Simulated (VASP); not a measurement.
# Rh3Pb (I4/mmm) in VASP: settings compared

Aim: see how the results for Rh3Pb move with the level of theory and the settings. Levels: LDA, PBEsol, BLYP. Tasks: single point.

Everything below comes from runs of VASP 6.6.1. Logs are shortened: lines on timing, memory, paths and dates and some standing lists are left out, and cuts for length are marked.

**1. The cell of the first run**

It takes space group I4/mmm (No. 139, tetragonal). The conventional cell has a = 4.075 Å, b = 4.075 Å, c = 7.666 Å, α = 90.00°, β = 90.00°, γ = 90.00°. Within 3.9 Å of Rh (site symmetry -4m2) lie 10 Rh at 2.80 to 3.83 Å and 4 Pb at 2.80 Å. Rh (site symmetry 4/mmm) has 8 Rh at 2.80 Å and 6 Pb at 2.88 to 3.83 Å within 3.9 Å. Pb (site symmetry 4/mmm) has 14 Rh at 2.80 to 3.83 Å within 3.9 Å.

**2. Single point, LDA**

File INCAR:

```
SYSTEM = Rh3Pb
ALGO     = Normal         ! electronic algorithm
EDIFF    = 1E-6           ! SCF threshold, eV
ENCUT    = 500            ! plane-wave cutoff, eV
GGA      = CA             ! functional
GGA_COMPAT= .FALSE.      
ISIF     = 2              ! what is computed and relaxed
ISMEAR   = -1             ! smearing method
LASPH    = .TRUE.         ! aspherical terms in the spheres
LCHARG   = .FALSE.        ! write CHGCAR
LREAL    = .FALSE.        ! projectors in reciprocal space
LWAVE    = .FALSE.        ! write WAVECAR
NBANDS   = 38             ! bands
NELM     = 120            ! most SCF steps
PREC     = Accurate       ! precision mode
SIGMA    = 0.1            ! smearing width, eV
```

File KPOINTS:

```
k-points
0
G
  8 8 8
  0 0 0
```

File POSCAR:

```
Rh3Pb
1.0
   -2.0374795000      2.0374795000      3.8330025000
    2.0374795000     -2.0374795000      3.8330025000
    2.0374795000      2.0374795000     -3.8330025000
Rh Pb
3 1
Direct
    0.7500000000      0.2500000000      0.5000000000
    0.2500000000      0.7500000000      0.5000000000
    0.5000000000      0.5000000000      0.0000000000
    0.0000000000      0.0000000000      0.0000000000
```

Potentials or basis: VASP PAW LDA potentials, release 64 (Rh_pv, Pb_d).

On the command line:

```bash
$ cat potpaw_LDA.64/Rh_pv/POTCAR potpaw_LDA.64/Pb_d/POTCAR > POTCAR
$ mpirun -np 1 vasp_std > vasp.out
```

OUTCAR:

```text
SYSTEM = Rh3Pb
   EDIFF = 1E-6
   ENCUT = 500
   GGA = CA
   ISIF = 2
   ISMEAR = -1
   LASPH = .TRUE.
   LREAL = .FALSE.
   NELM = 120
   PREC = Accurate

 ion  position               nearest neighbor table
   1  0.750  0.250  0.500-   3 2.80   4 2.80   3 2.80   4 2.80   3 2.80   4 2.80   3 2.80   4 2.80
                             2 2.88   2 2.88   2 2.88   2 2.88
   2  0.250  0.750  0.500-   4 2.80   3 2.80   3 2.80   4 2.80   3 2.80   4 2.80   4 2.80   3 2.80
                             1 2.88   1 2.88   1 2.88   1 2.88
   3  0.500  0.500  0.000-   2 2.80   1 2.80   1 2.80   2 2.80   1 2.80   2 2.80   2 2.80   1 2.80
                             4 2.88   4 2.88   4 2.88   4 2.88
   4  0.000  0.000  0.000-   1 2.80   2 2.80   1 2.80   2 2.80   1 2.80   2 2.80   1 2.80   2 2.80
                             3 2.88   3 2.88   3 2.88   3 2.88

  LATTYP: Found a body centered tetragonal cell.
 ALAT       =     4.0749590000
 C/A-ratio  =     1.8812471487

  Lattice vectors:

 A1 = (  -2.0374795000,   2.0374795000,   3.8330025000)
 A2 = (   2.0374795000,  -2.0374795000,   3.8330025000)
 A3 = (   2.0374795000,   2.0374795000,  -3.8330025000)

Analysis of symmetry for initial positions (statically):
=====================================================================
 Subroutine PRICEL returns:
 Original cell was already a primitive cell.

 Routine SETGRP: Setting up the symmetry group for a
 body centered tetragonal supercell.

 Subroutine GETGRP returns: Found 16 space group operations
 (whereof 16 operations were pure point group operations)
 out of a pool of 16 trial point group operations.

The static configuration has the point symmetry D_4h.

Analysis of symmetry for dynamics (positions and initial velocities):
=====================================================================
 Subroutine PRICEL returns:
 Original cell was already a primitive cell.

 Routine SETGRP: Setting up the symmetry group for a
 body centered tetragonal supercell.

 Subroutine GETGRP returns: Found 16 space group operations
 (whereof 16 operations were pure point group operations)
 out of a pool of 16 trial point group operations.

The dynamic configuration has the point symmetry D_4h.

 Subroutine INISYM returns: Found 16 space group operations
 (whereof 16 operations are pure point group operations),
 and found     1 'primitive' translations

----------------------------------------------------------------------------------------

                                     Primitive cell

  volume of cell :      63.6481

  direct lattice vectors                    reciprocal lattice vectors
    -2.037479500  2.037479500  3.833002500     0.000000000  0.245401242  0.130446041
     2.037479500 -2.037479500  3.833002500     0.245401242  0.000000000  0.130446041
     2.037479500  2.037479500 -3.833002500     0.245401242  0.245401242  0.000000000

  length of vectors
     4.795263662  4.795263662  4.795263662     0.277917144  0.277917144  0.347049765

  position of ions in fractional coordinates (direct lattice)
     0.750000000  0.250000000  0.500000000
     0.250000000  0.750000000  0.500000000
     0.500000000  0.500000000  0.000000000
     0.000000000  0.000000000  0.000000000

  ion indices of the primitive-cell ions
   primitive index   ion index
                 1           1
                 2           2
                 3           3
                 4           4

----------------------------------------------------------------------------------------

 KPOINTS: k-points

Automatic generation of k-mesh.
 Grid dimensions read from file:
 generate k-points for:    8    8    8

 Generating k-lattice:

  Cartesian coordinates                     Fractional coordinates (reciprocal lattice)
     0.000000000  0.030675155  0.016305755     0.125000000  0.000000000  0.000000000
     0.030675155  0.000000000  0.016305755     0.000000000  0.125000000  0.000000000
     0.030675155  0.030675155  0.000000000     0.000000000  0.000000000  0.125000000

  Length of vectors
     0.034739643  0.034739643  0.043381221

  Shift w.r.t. Gamma in fractional coordinates (k-lattice)
     0.000000000  0.000000000  0.000000000

 Subroutine IBZKPT returns following result:
 ===========================================

 Found     59 irreducible k-points:

 Following reciprocal coordinates:
            Coordinates               Weight
  0.000000  0.000000  0.000000      1.000000
  0.125000 -0.000000  0.000000      8.000000
  0.250000 -0.000000  0.000000      8.000000
  0.375000 -0.000000  0.000000      8.000000
  0.500000 -0.000000  0.000000      4.000000
  0.125000  0.125000  0.000000      8.000000
[... 16 lines left out ...]
  0.250000  0.125000  0.125000     16.000000
  0.375000  0.125000  0.125000      8.000000
 [... further k-points ...]
   k-points           NKPTS =     59   k-points in BZ     NKDIM =     59   number of bands    NBANDS=     38
   number of dos      NEDOS =    301   number of ions     NIONS =      4
   total plane-waves  NPLWV =  46656
   dimension x,y,z NGX =    36 NGY =   36 NGZ =   36
   dimension x,y,z NGXF=    72 NGYF=   72 NGZF=   72
   ions per type =               3   1
   NGX,Y,Z   is equivalent  to a cutoff of  12.48, 12.48, 12.48 a.u.
   NGXF,Y,Z  is equivalent  to a cutoff of  24.96, 24.96, 24.96 a.u.
 SYSTEM =  Rh3Pb
   PREC   = accura    normal or accurate (medium, high low for compatibility)
   ISTART =      0    job   : 0-new  1-cont  2-samecut
   ICHARG =      2    charge: 1-file 2-atom 10-const
   ISPIN  =      1    spin polarized calculation?
   LNONCOLLINEAR =      F non collinear calculations
   LSORBIT =      F    spin-orbit coupling
   LASPH  =      T    aspherical Exc in radial PAW
   ENCUT  =  500.0 eV  36.75 Ry    6.06 a.u.   8.74  8.74  8.74*2*pi/ulx,y,z
   NELM   =    120;   NELMIN=  2; NELMDL= -5     # of ELM steps
   EDIFF  = 0.1E-05   stopping-criterion for ELM
   LREAL  =      F    real-space projection
   EDIFFG = 0.1E-04   stopping-criterion for IOM
   NSW    =      0    number of steps for IOM
   IBRION =     -1    ionic relax: 0-MD 1-quasi-New 2-CG
   NFREE  =      0    steps in history (QN), initial steepest desc. (CG)
   ISIF   =      2    stress and relaxation
   ISYM   =      2    0-nonsym 1-usesym 2-fastsym
   POTIM  = 0.5000    time-step for ionic-motion
   TEBEG  =    0.0;   TEEND  =   0.0 temperature during run
   PSTRESS=    0.0 pullay stress
   NELECT =      59.0000    total number of electrons
   NUPDOWN=      -1.0000    fix difference up-down
   EMIN   =  10.00;   EMAX   =-10.00  energy-range for DOS
   EFERMI =   0.00;   METHOD = LEGACY
   ISMEAR =    -1;   SIGMA  =   0.10  broadening in eV -4-tet -1-fermi 0-gaus
   EFERMI_NEDOS =   21; number of points for ismear=-14 and -15
   IALGO  =     38    algorithm
   IMIX   =      4    mixing-type and parameters
     AMIX     =   0.40;   BMIX     =  1.00
     AMIX_MAG =   1.60;   BMIX_MAG =  1.00
  volume/ion in A,a.u.               =      15.91       107.38
  Fermi-wavevector in a.u.,A,eV,Ry     =   1.596236  3.016448 34.667207  2.547968
  Thomas-Fermi vector in A             =   2.694030
   LORBIT       =      0    0 simple, 1 ext, 2 COOP (PROOUT), +10 PAW based schemes
   GGA     = CA    functional components
   LHFCALC =     F    Hartree Fock is set to
   AEXX    =    0.0000 exact exchange contribution
   IVDW    =     0    specifies the selected vdW correction
   LEPSILON=     F    determine dielectric tensor
   LRPA    =     F    only Hartree local field effects (RPA)
 non-spin polarized calculation
  energy-cutoff  :      500.00
  volume of cell :       63.65
 maximum number of plane-waves:      1654
   NGX = 17   NGY = 17   NGZ = 17

 number of electron      59.0000004 magnetization

 Free energy of the ion-electron system (eV)
  ---------------------------------------------------
  ext. energy  EPLUGINS =         0.00000000
  ---------------------------------------------------
  free energy    TOTEN  =       -30.03213209 eV

  energy without entropy =      -29.86505908  energy(sigma->0) =      -29.94859559

 E-fermi :  11.0181     XC(G=0): -13.5441

 val. band max:       11.0096584636   @ k =   0.5000   0.5000   0.3750
 cond. band min:      11.0219602458   @ k =   0.2500   0.2500   0.1250
 fundamental gap:      0.0123017823
 Fermi energy:        11.0180569678

 k-point     1 :       0.0000    0.0000    0.0000
  band No.  band energies     occupation
      1     -35.0509      2.00000
      2     -34.9784      2.00000
      3     -34.9784      2.00000
      4     -34.9230      2.00000
      5     -34.9230      2.00000
      6     -34.8818      2.00000
[... 30 lines left out ...]
     37      19.2609      0.00000
     38      19.4991      0.00000

 k-point     2 :       0.1250   -0.0000    0.0000
  band No.  band energies     occupation
      1     -35.0500      2.00000
      2     -34.9783      2.00000
      3     -34.9760      2.00000
      4     -34.9318      2.00000
      5     -34.9187      2.00000
      6     -34.8644      2.00000
[... 30 lines left out ...]
     37      19.3170      0.00000
     38      19.8230      0.00000

 k-point     3 :       0.2500   -0.0000    0.0000
  band No.  band energies     occupation
      1     -35.0423      2.00000
      2     -34.9846      2.00000
      3     -34.9779      2.00000
      4     -34.9226      2.00000
      5     -34.9078      2.00000
      6     -34.8455      2.00000
[... 30 lines left out ...]
     37      19.5147      0.00000
     38      19.9598      0.00000

 k-point     4 :       0.3750   -0.0000    0.0000
  band No.  band energies     occupation
      1     -35.0319      2.00000
      2     -34.9857      2.00000
      3     -34.9771      2.00000
      4     -34.9048      2.00000
      5     -34.8951      2.00000
      6     -34.8666      2.00000
[... 30 lines left out ...]
     37      19.6543      0.00000
     38      20.7528      0.00000
[... 703 lines left out ...]
      4     -34.9100      2.00000
      5     -34.8819      2.00000
      6     -34.8410      2.00000
[... 30 lines left out ...]
     37      20.4925      0.00000
     38      21.3861      0.00000

 k-point    23 :       0.2500    0.1250    0.1250
  band No.  band energies     occupation
      1     -35.0634      2.00000
      2     -34.9992      2.00000
      3     -34.9963      2.00000
      4     -34.9268      2.00000
      5     -34.8528      2.00000
      6     -34.8390      2.00000
[... 30 lines left out ...]
     37      21.3707      0.00000
     38      21.9010      0.00000

 k-point    24 :       0.3750    0.1250    0.1250
  band No.  band energies     occupation
      1     -35.0605      2.00000
      2     -35.0030      2.00000
      3     -34.9978      2.00000
      4     -34.9419      2.00000
      5     -34.8425      2.00000
      6     -34.8287      2.00000
[... 30 lines left out ...]
     37      19.8341      0.00000
     38      21.5781      0.00000

 [... further k-points ...]
[... 5 lines left out ...]
  --------------------------------------------------------------------------------------
  -------------------------------------------------------------------------------------
  Total       -3.6576001     -3.6576001     -3.4318088      0.0000000     -0.0000000      0.0000000
  in kB      -92.0706519    -92.0706519    -86.3869375      0.0000000     -0.0000000      0.0000000
  external PRESSURE =     -90.1760804 kB  Pullay stress =       0.0000000 kB

 VOLUME and BASIS-vectors are now :
 -----------------------------------------------------------------------------
  energy-cutoff  :      500.00
  volume of cell :       63.65
      direct lattice vectors                 reciprocal lattice vectors
    -2.037479500  2.037479500  3.833002500     0.000000000  0.245401242  0.130446041
     2.037479500 -2.037479500  3.833002500     0.245401242  0.000000000  0.130446041
     2.037479500  2.037479500 -3.833002500     0.245401242  0.245401242  0.000000000

 POSITION                                       TOTAL-FORCE (eV/Angst)
 -----------------------------------------------------------------------------------
      0.00000      2.03748      1.91650        -0.000000     -0.000000      0.000000
      2.03748      0.00000      1.91650         0.000000     -0.000000     -0.000000
      0.00000      0.00000      3.83300         0.000000      0.000000     -0.000000
      0.00000      0.00000      0.00000         0.000000      0.000000     -0.000000
 -----------------------------------------------------------------------------------
    total drift:                               -0.000000      0.000000      0.000000

  FREE ENERGIE OF THE ION-ELECTRON SYSTEM (eV)
  ---------------------------------------------------
  free  energy   TOTEN  =       -30.0321320910 eV

  energy  without entropy=      -29.8650590841  energy(sigma->0) =      -29.94859559
```

Run time: 1.7 min. Hardware: 1 thread of Intel Xeon Platinum 8259CL at 2.50GHz (Skylake/Cascade Lake), shared host; peak memory 0.24 GiB.

What came out:

```yaml
Free_energy: -30.0321 eV
Pressure: -9.0 GPa
Band_gap_on_the_k_mesh: zero (an odd number of electrons rules out a gap without spin polarisation)
```

Stress tensor (GPa, compression positive):
```
-9.21  0.00  0.00
 0.00 -9.21  0.00
 0.00  0.00 -8.64
```

Levels at points of the mesh, in eV from the Fermi level:
```csv
k point,band 27,band 28,band 29,band 30,band 31,band 32
"(0.00, 0.00, 0.00)",-0.38,-0.38,-0.26,0.57,1.08,2.19
"(0.50, 0.00, 0.00)",-1.25,-1.17,-1.14,0.01,0.35,2.02
"(0.50, 0.50, 0.00)",-1.11,-0.95,-0.60,-0.56,-0.03,0.12
"(0.50, 0.50, 0.50)",-0.40,-0.03,-0.03,0.21,0.21,0.23
```

Caveat: the cell stands under tension; spin-orbit coupling is left out, which moves the levels of the heavy elements.

**3. Single point, PBEsol**

File INCAR:

```
SYSTEM = Rh3Pb
  ALGO = Normal
  EDIFF = 1E-6
  ENCUT = 500
  GGA = PS
  GGA_COMPAT = .FALSE.
  ISIF = 2
  ISMEAR = -1
  LASPH = .TRUE.
  LCHARG = .TRUE.
  LELF = .TRUE.
  LREAL = .FALSE.
  LVHAR = .TRUE.
  LWAVE = .FALSE.
  NBANDS = 38
  NELM = 120
  PREC = Accurate
  SIGMA = 0.1
```

KPOINTS is that of step 2.

POSCAR is that of step 2.

Potentials or basis: VASP PAW PBE potentials, release 64 (Rh_pv, Pb_d).

On the command line:

```bash
$ cat potpaw_PBE.64/Rh_pv/POTCAR potpaw_PBE.64/Pb_d/POTCAR > POTCAR
$ mpirun -np 1 vasp_std > vasp.out
```

Run time: 1.8 min. Hardware: 1 thread of Intel Xeon Platinum 8259CL at 2.50GHz (Skylake/Cascade Lake), shared host; peak memory 0.27 GiB.

Results (log left out):

| Property | Result |
| --- | --- |
| Free energy | -28.1619 eV |
| Pressure | -4.8 GPa |
| Band gap on the k mesh | zero (an odd number of electrons rules out a gap without spin polarisation) |

Stress tensor (GPa, compression positive):
```
-4.96  0.00  0.00
 0.00 -4.96  0.00
 0.00  0.00 -4.38
```

Levels at points of the mesh, in eV from the Fermi level:
```csv
k point,band 26,band 27,band 28,band 29,band 30,band 31,band 32,band 33
"(0.00, 0.00, 0.00)",-0.74,-0.39,-0.39,-0.26,0.57,1.07,2.20,4.77
"(0.50, 0.00, 0.00)",-1.35,-1.25,-1.16,-1.14,0.01,0.34,2.02,3.58
"(0.50, 0.50, 0.00)",-1.51,-1.10,-0.98,-0.60,-0.57,-0.03,0.13,1.53
"(0.50, 0.50, 0.50)",-0.79,-0.40,-0.05,-0.05,0.21,0.21,0.23,0.57
```

Caveat: the cell stands under tension; the PAW data sets were made with another functional, which shifts forces and pressure a little; spin-orbit coupling is left out, which moves the levels of the heavy elements.

**4. Single point, BLYP**

File INCAR:

```
PREC = Accurate ; ENCUT = 500
EDIFF = 1E-6 ; ISMEAR = -1
SIGMA = 0.1 ; LREAL = False
LASPH = True ; NELM = 120
ALGO = Normal ; ISIF = 2
LWAVE = False ; LCHARG = True
GGA = B5 ; ALDAX = 1.0
AGGAX = 1.0 ; AGGAC = 1.0
ALDAC = 0.0 ; LELF = True
LVHAR = True ; NBANDS = 38
GGA_COMPAT = False
```

File KPOINTS:

```
Automatic mesh
0
Gamma
  8 8 8
```

POSCAR is that of step 3.

On the command line:

```bash
$ cat potpaw_PBE.64/Rh_pv/POTCAR potpaw_PBE.64/Pb_d/POTCAR > POTCAR
$ mpirun -np 1 vasp_std > vasp.out
```

Run time: 2.1 min. Hardware: 1 thread of Intel Xeon Platinum 8259CL at 2.50GHz (Skylake/Cascade Lake), shared host; peak memory 0.28 GiB.

The run converged. Its results:

- Free energy: -20.7416 eV
- Pressure: 15.4 GPa
- Band gap on the k mesh: zero (an odd number of electrons rules out a gap without spin polarisation)

Stress tensor (GPa, compression positive):
```
15.23  0.00  0.00
 0.00 15.23  0.00
 0.00  0.00 15.64
```

Levels at points of the mesh, in eV from the Fermi level:
```tsv
k point	band 27	band 28	band 29	band 30	band 31	band 32
(0.00, 0.00, 0.00)	-0.37	-0.37	-0.30	0.57	1.25	2.19
(0.50, 0.00, 0.00)	-1.28	-1.17	-1.14	0.01	0.33	2.12
(0.50, 0.50, 0.00)	-1.11	-0.72	-0.61	-0.61	-0.04	0.11
(0.50, 0.50, 0.50)	-0.45	0.13	0.13	0.20	0.21	0.21
```

Caveat: the cell stands under pressure; the PAW data sets were made with another functional, which shifts forces and pressure a little; spin-orbit coupling is left out, which moves the levels of the heavy elements.

**5. Summary**

```tsv
level	potentials or basis	gap on the mesh (eV)	pressure (GPa)
LDA	VASP PAW LDA potentials, release 64 (Rh_pv, Pb_d)	none	-9.0
PBEsol	VASP PAW PBE potentials, release 64 (Rh_pv, Pb_d)	none	-4.8
BLYP	VASP PAW PBE potentials, release 64 (Rh_pv, Pb_d)	none	15.4
```

Alike in all rows: task single point; no spin polarisation; cell as given; k mesh 8 × 8 × 8; cutoff (eV) 500; smearing fermi-dirac 0.1 eV.

Caveats: spin-orbit coupling is left out, which moves the levels of the heavy elements; the cell stands under tension (at least some runs); the PAW data sets were made with another functional, which shifts forces and pressure a little (at least some runs); the cell stands under pressure (at least some runs).

Absolute energies hang on the potentials; compare differences alone.
